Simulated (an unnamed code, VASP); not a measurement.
# NaYS2 in two plane-wave programs, part 2 of 2

Aim: how closely do two programs agree when they are given the same cell, functional and k mesh? The cell is taken from a series of VASP runs on this material, whose earlier steps may have relaxed, scaled or displaced it; both programs get it as it stands.

VASP 6.6.1 and the unnamed code.

So far: Set-up; VASP: relaxation of cell and atoms, PBE.

**3. The unnamed code: relaxation of cell and atoms, PBE**

Level of this step: the unnamed code beside VASP: Kohn-Sham DFT, plane waves, PBE (unnamed code).

The unnamed code runs on its default PAW (the set named soft_2) files.

The same cell, functional, mesh and smearing now go to the unnamed code, which takes its cutoff from its data sets.

input.yaml reads:

```yaml
crystal:
  lattice:
    - [1.9998072157, 1.1545892343, 6.6879052545]
    - [-1.9998072157, 1.1545892343, 6.6879052545]
    - [0.0, -2.3091784687, 6.6879052545]
  atoms:
    - { symbol: "Y", position: [0.5, 0.5, 0.5] }
    - { symbol: S, position: [0.7574, 0.7574, 0.7574] }
    - { symbol: S, position: [0.2426, 0.2426, 0.2426] }
    - { symbol: Na, position: [0.0, 0.0, 0.0] }
hamiltonian:
  xc: pbe
  pseudopotentials: { kind: paw }
kpoints:
  mp_grid: { grid: [6, 6, 6] }
scf:
  occupations: { method: gaussian, width: 0.03 }
relax:
  f_tol: 0.01
  max_steps: 60
  cell: { stress_tol: 0.05 }
output:
  forces: true
  stress: true
```

Command:

```sh
$ dft run input.yaml --threads 4 --pin off --max-ram 9216MiB --backend cpu --events-out ev --progress --plain --runs-dir out
```

Numbers of over 12 decimals in the logs are rounded to 6 here.

The program printed:

```text
basis.fft_grid_basis auto: the FFT boxes are laid along the combinations [[1, 0, -1], [0, 1, -1], [0, 0, 1]] of the cell's own vectors, 4.000, 4.000 and 7.075 Å long. The dense box has 27×27×48 points. Along the cell's own vectors, as sized, it would have 48×48×48, 3.16 times as many. Of the 12 symmetry operations that the crystal satisfies within crystal.symmetry.tolerance (time reversal apart; of a slab, those that [...]
Engine: dft, aarch64-unknown-linux-gnu
Pseudopotentials: kind: paw
Pseudopotential: Y, paw, valence charge 11, recommended cutoff 420 eV (normal), Y.paw
Pseudopotential: S, paw, valence charge 6, recommended cutoff 420 eV (normal), S.paw
Pseudopotential: Na, paw, valence charge 9, recommended cutoff 420 eV (normal), Na.paw
Functional definition: PBE
  parameter kappa = 0.804
  parameter beta = 0.066725
  exchange = pbe_x(kappa = kappa, mu = beta*pi^2/3)
  correlation = pbe_c(beta = beta)
Crystal: 4 atoms, lattice volume = 92.652 Å³
Basis set: ecut = 420 eV, 1811 PW (Γ), FFT grids on a1−a3, a2−a3, a3, exchange–correlation on 54×54×96 points (8 copies of the dense FFT grid, shifted against one another)
Bands: 20, of which v1, the nominal top of the filled ones, is band 16 counted from 1 (15 counted from 0)
Symmetry: 12 space group operations
Space group: R-3m (ITA 166), of the structure as read, at distance tolerance 4.5e-5 Å
k-points: 32 of 216
Non-local potential: Y, projectors of the file, l = 0: 3, l = 1: 2, l = 2: 2, l = 3: 1
Non-local potential: S, projectors of the file, l = 0: 2, l = 1: 2, l = 2: 2
Non-local potential: Na, projectors of the file, l = 0: 3, l = 1: 2, l = 2: 1
PAW form: soft (Blöchl's): semilocal exchange-correlation on the pseudo side does not see the compensation charge
PAW one-centre angular grid: Y, 590 points (default); XC on 64 Gauss nodes
PAW one-centre angular grid: S, 110 points (default); XC on 64 Gauss nodes
PAW one-centre angular grid: Na, 110 points (default); XC on 64 Gauss nodes
Initial density: superposition of atomic densities (neutral atoms: chi_scale 0, normalization atom), corrected by the library's trained network
Initial wavefunctions: pseudopotential atomic-orbital guess
Functional: x = pbe(κ = 0.804, μ = 0.219515), c = pbe(β = 0.066725)
SCF iter   1: F=—  HF=-7146.718604 eV  |F-HF|=—  |Δ(HF+E_count)|=         —  Δρ=5.75e-4  dr2=4.32e-4  ethr=1.77e-3  ⟨swp⟩=7.2  Hψ=3050  notcnv=0
preconditioner: auto → Resta (q_TF=auto, 2.285 Å⁻¹)  ε∞=4.5  [insulator: Δε(μ)=2.308 eV  Ē_g=8.221 eV  σ=0.030 eV  W_gap=1.00  n_scr=22 (ndim 8)  ℏωp=15.4 eV  f_vac=0.002  D(μ)=0.00/eV (n_scr^D=0)  ε∞_Penn≈4.5]
SCF iter   2: F=—  HF=-7146.717256 eV  |F-HF|=—  |Δ(HF+E_count)|=   1.35e-3  Δρ=3.22e-4  dr2=1.66e-4  ethr=1.35e-6  ⟨swp⟩=2.6  Hψ=1500  notcnv=0
SCF iter   3: F=—  HF=-7146.717281 eV  |F-HF|=—  |Δ(HF+E_count)|=   2.49e-5  Δρ=1.62e-4  dr2=2.59e-5  ethr=5.18e-7  ⟨swp⟩=2.0  Hψ=786  notcnv=0
SCF iter   4: F=—  HF=-7146.717400 eV  |F-HF|=—  |Δ(HF+E_count)|=   1.19e-4  Δρ=4.07e-5  dr2=1.70e-6  ethr=8.09e-8  ⟨swp⟩=2.0  Hψ=840  notcnv=0
SCF iter   5: F=—  HF=-7146.717402 eV  |F-HF|=—  |Δ(HF+E_count)|=   1.60e-6  Δρ=9.59e-6  dr2=1.70e-7  ethr=5.32e-9  ⟨swp⟩=2.0  Hψ=860  notcnv=0
SCF iter   6: F=-7146.717402 eV  HF=-7146.717402 eV  |F-HF|=7.72e-10  |Δ(HF+E_count)|=   4.75e-8  Δρ=1.94e-6  dr2=7.05e-9  ethr=3.13e-10  ⟨swp⟩=4.0  Hψ=2084  notcnv=0
SCF 1 converged in 6 iterations: F = -7146.717402 eV  dr2 = 7.05e-9
  greatest PAW one-centre occupation: 0.999 electrons in one spin orbital (limit 2), on the Na atom at site 3 (counted from 0), in its partial waves of l = 0
relax step   1: F+E_penalty+E_count = -7146.71740163 eV  Δ(F+E_penalty+E_count) = +0.000e0 eV  max|allowed force component| = 1.224e-1 eV/Å  Δτ_max = 0.0000 Å  P = -0.705 GPa  Ω = 92.652 Å³  (6 SCF iters, dr2 threshold 1.00e-7 eV, accepted)
[...]
relax step   2: F+E_penalty+E_count = -7146.71276289 eV  Δ(F+E_penalty+E_count) = +4.639e-3 eV  max|allowed force component| = 2.404e-1 eV/Å  Δτ_max = 0.0313 Å  P = +0.995 GPa  Ω = 91.099 Å³  energy of the carried Pulay correction = +3.395e-5 eV  (5 SCF iters, dr2 threshold 4.00e-7 eV, rejected (line search))
[...]
relax step   3: F+E_penalty+E_count = -7146.72035767 eV  Δ(F+E_penalty+E_count) = -2.956e-3 eV  max|allowed force component| = 4.270e-3 eV/Å  Δτ_max = 0.0093 Å  P = -0.016 GPa  Ω = 91.905 Å³  energy of the carried Pulay correction = +1.627e-5 eV  (8 SCF iters, accepted)
[...]
relax step   4: F+E_penalty+E_count = -7146.72036745 eV  Δ(F+E_penalty+E_count) = -9.776e-6 eV  max|allowed force component| = 2.280e-3 eV/Å  Δτ_max = 0.0005 Å  P = -0.005 GPa  Ω = 91.895 Å³  energy of the carried Pulay correction = +1.649e-5 eV  (4 SCF iters, dr2 threshold 6.55e-9 eV, accepted)
[...]
relax step   5: F+E_penalty+E_count = -7146.72035027 eV  Δ(F+E_penalty+E_count) = +1.717e-5 eV  max|allowed force component| = 2.283e-3 eV/Å  Δτ_max = 0.0000 Å  P = -0.005 GPa  Ω = 91.895 Å³  stress off target by 9.40e-3 GPa  SCF on the basis re-selected at this cell (its energy is not comparable with the rows above)  (8 SCF iters)
basis re-selected at this cell: Δ(F+E_penalty+E_count) = +1.717e-5 eV, ΔP = +0.000 GPa vs the last step (what re-selecting the basis moved, of the pressure what is left beyond the Pulay correction that the steps carried, after the strain that the cell walked since its last selection, with what the two solves' SCF thresholds leave and, on support functions, any second-order correction that the steps lacked; it is no m [...]
SCF converged after 8 iterations
Free energy (F): -7146.720350 eV
Harris-Foulkes:  -7146.720350 eV  (|F-HF|=9.09e-12)
Internal energy: -7146.720350 eV  (E = F + TS)
E sigma→0 (E₀):  -7146.720350 eV
Fermi energy:    6.607170 eV
--- Per-component energies (eV) ---
  E_band       = -333.820516
  E_kinetic    = 641.230314
  E_local      = -2155.742889  (includes V_loc(G=0)·N_el)
  E_nonlocal   = 220.954036
  E_hartree    = 744.987349
  E_xc         = -409.228689
  E_vxc        = -427.502734  (∫ρ·V_xc dr)
  E_paw        = -4289.006093  (= ΣΔE_a)
  E_vpaw       = -102.733956  (= ΣTr[D̂ρ^β])
  E_aug_tail   = -0.000027  (compensation charges beyond the density's cutoff)
  E_ewald      = -1899.914350
  E_smearing   = -0.000000  (= −TS)
  E_closure    = -0.000000  (closes the sum)
  Σ components = -7146.720350   (vs F -7146.720350, Δ=0.00e0)
--- Forces (eV/Å), atoms counted from 1 ---
  atom   1  Y     -0.00000000    -0.00000000     0.00000000
  atom   2  S      0.00000000     0.00000000    -0.00228347
  atom   3  S      0.00000000    -0.00000000     0.00228347
  atom   4  Na     0.00000000     0.00000000     0.00000000
  max |Σ_I F_I| component: 8.67e-19 eV/Å
--- Stress (GPa, compression-positive) ---
       -0.009396       0.000000      -0.000000
        0.000000      -0.009396      -0.000000
       -0.000000      -0.000000       0.004464
  P = ⅓ Tr σ = -0.0048 GPa (-0.048 kbar)
--- Relaxed structure (4 steps of the walk, 3 accepted, 1 SCFs on fresh bases) ---
  F+E_penalty+E_count = -7146.72035027 eV   max|allowed force component| = 2.283e-3 eV/Å   (the final SCF, on the basis selected at the relaxed cell)
  cell:  # Å, volume = 91.8948 Å³
    - [1.992700, 1.150486, 6.680611]
    - [-1.992700, 1.150486, 6.680611]
    - [-1.1495106015758329e-18, -2.300972, 6.680611]
  atoms:
    - { symbol: Y, position: [0.500000, 0.500000, 0.500000] }
    - { symbol: S, position: [0.757887, 0.757887, 0.757887] }
    - { symbol: S, position: [0.242113, 0.242113, 0.242113] }
    - { symbol: Na, position: [0, 0, 0] }
```

Elapsed: 7.5 s, on 4 threads of Arm Neoverse N1, shared host; peak memory 0.41 GiB.

**4. Comparison**

Known differences besides the potentials themselves: both relaxations stop at a tolerance, which leaves soft axes loose, and VASP keeps its plane-wave basis; the data sets hold 32 valence electrons in the unnamed code (default PAW (the set named soft_2) files) and 30 in VASP; the cutoff is 420 eV in the unnamed code and 450 eV in VASP; the unnamed code adds a Pulay correction to the stress that steers its cell, VASP none. Total energies have different zeros and are not compared.

Both answers:

```
                                         quantity  unnamed  VASP  difference
                                      volume (Å³)   91.89  91.72     +0.19 %
edge a after relaxation, in the typed setting (Å)   7.066  7.062     +0.05 %
```

The walks stopped with 0.00 GPa left in the unnamed code and 0.00 GPa in VASP; each walk ends within a tolerance, so the volume difference is uncertain by about these residues over the bulk modulus, most in soft cells.

**5. What came out**

```json
{"difference in volume (relaxation of cell and atoms, PBE)": "0.19 %"}
```

The difference in volume is 0.19 % (relaxation of cell and atoms, PBE), within the 1.2 % picked in this series as the mark of a large difference, as far as the stopping tolerances let one tell. 1 further run of this series is not shown here. How closely two codes agree says nothing of how well the functional describes the real material.

[Lines on the potential files, build, host, timing and source positions are cut from VASP's logs without a mark.]

[Logs are printed without paths, hosts, clocks, repeated set-up lines and the standing remarks that a program may print on its own settings, such as how far it seeks lower states.]

[Hosts, paths, dates, database ids (printed as entryN), source tags and the programs' standing remarks are cut or masked in the printed files.]
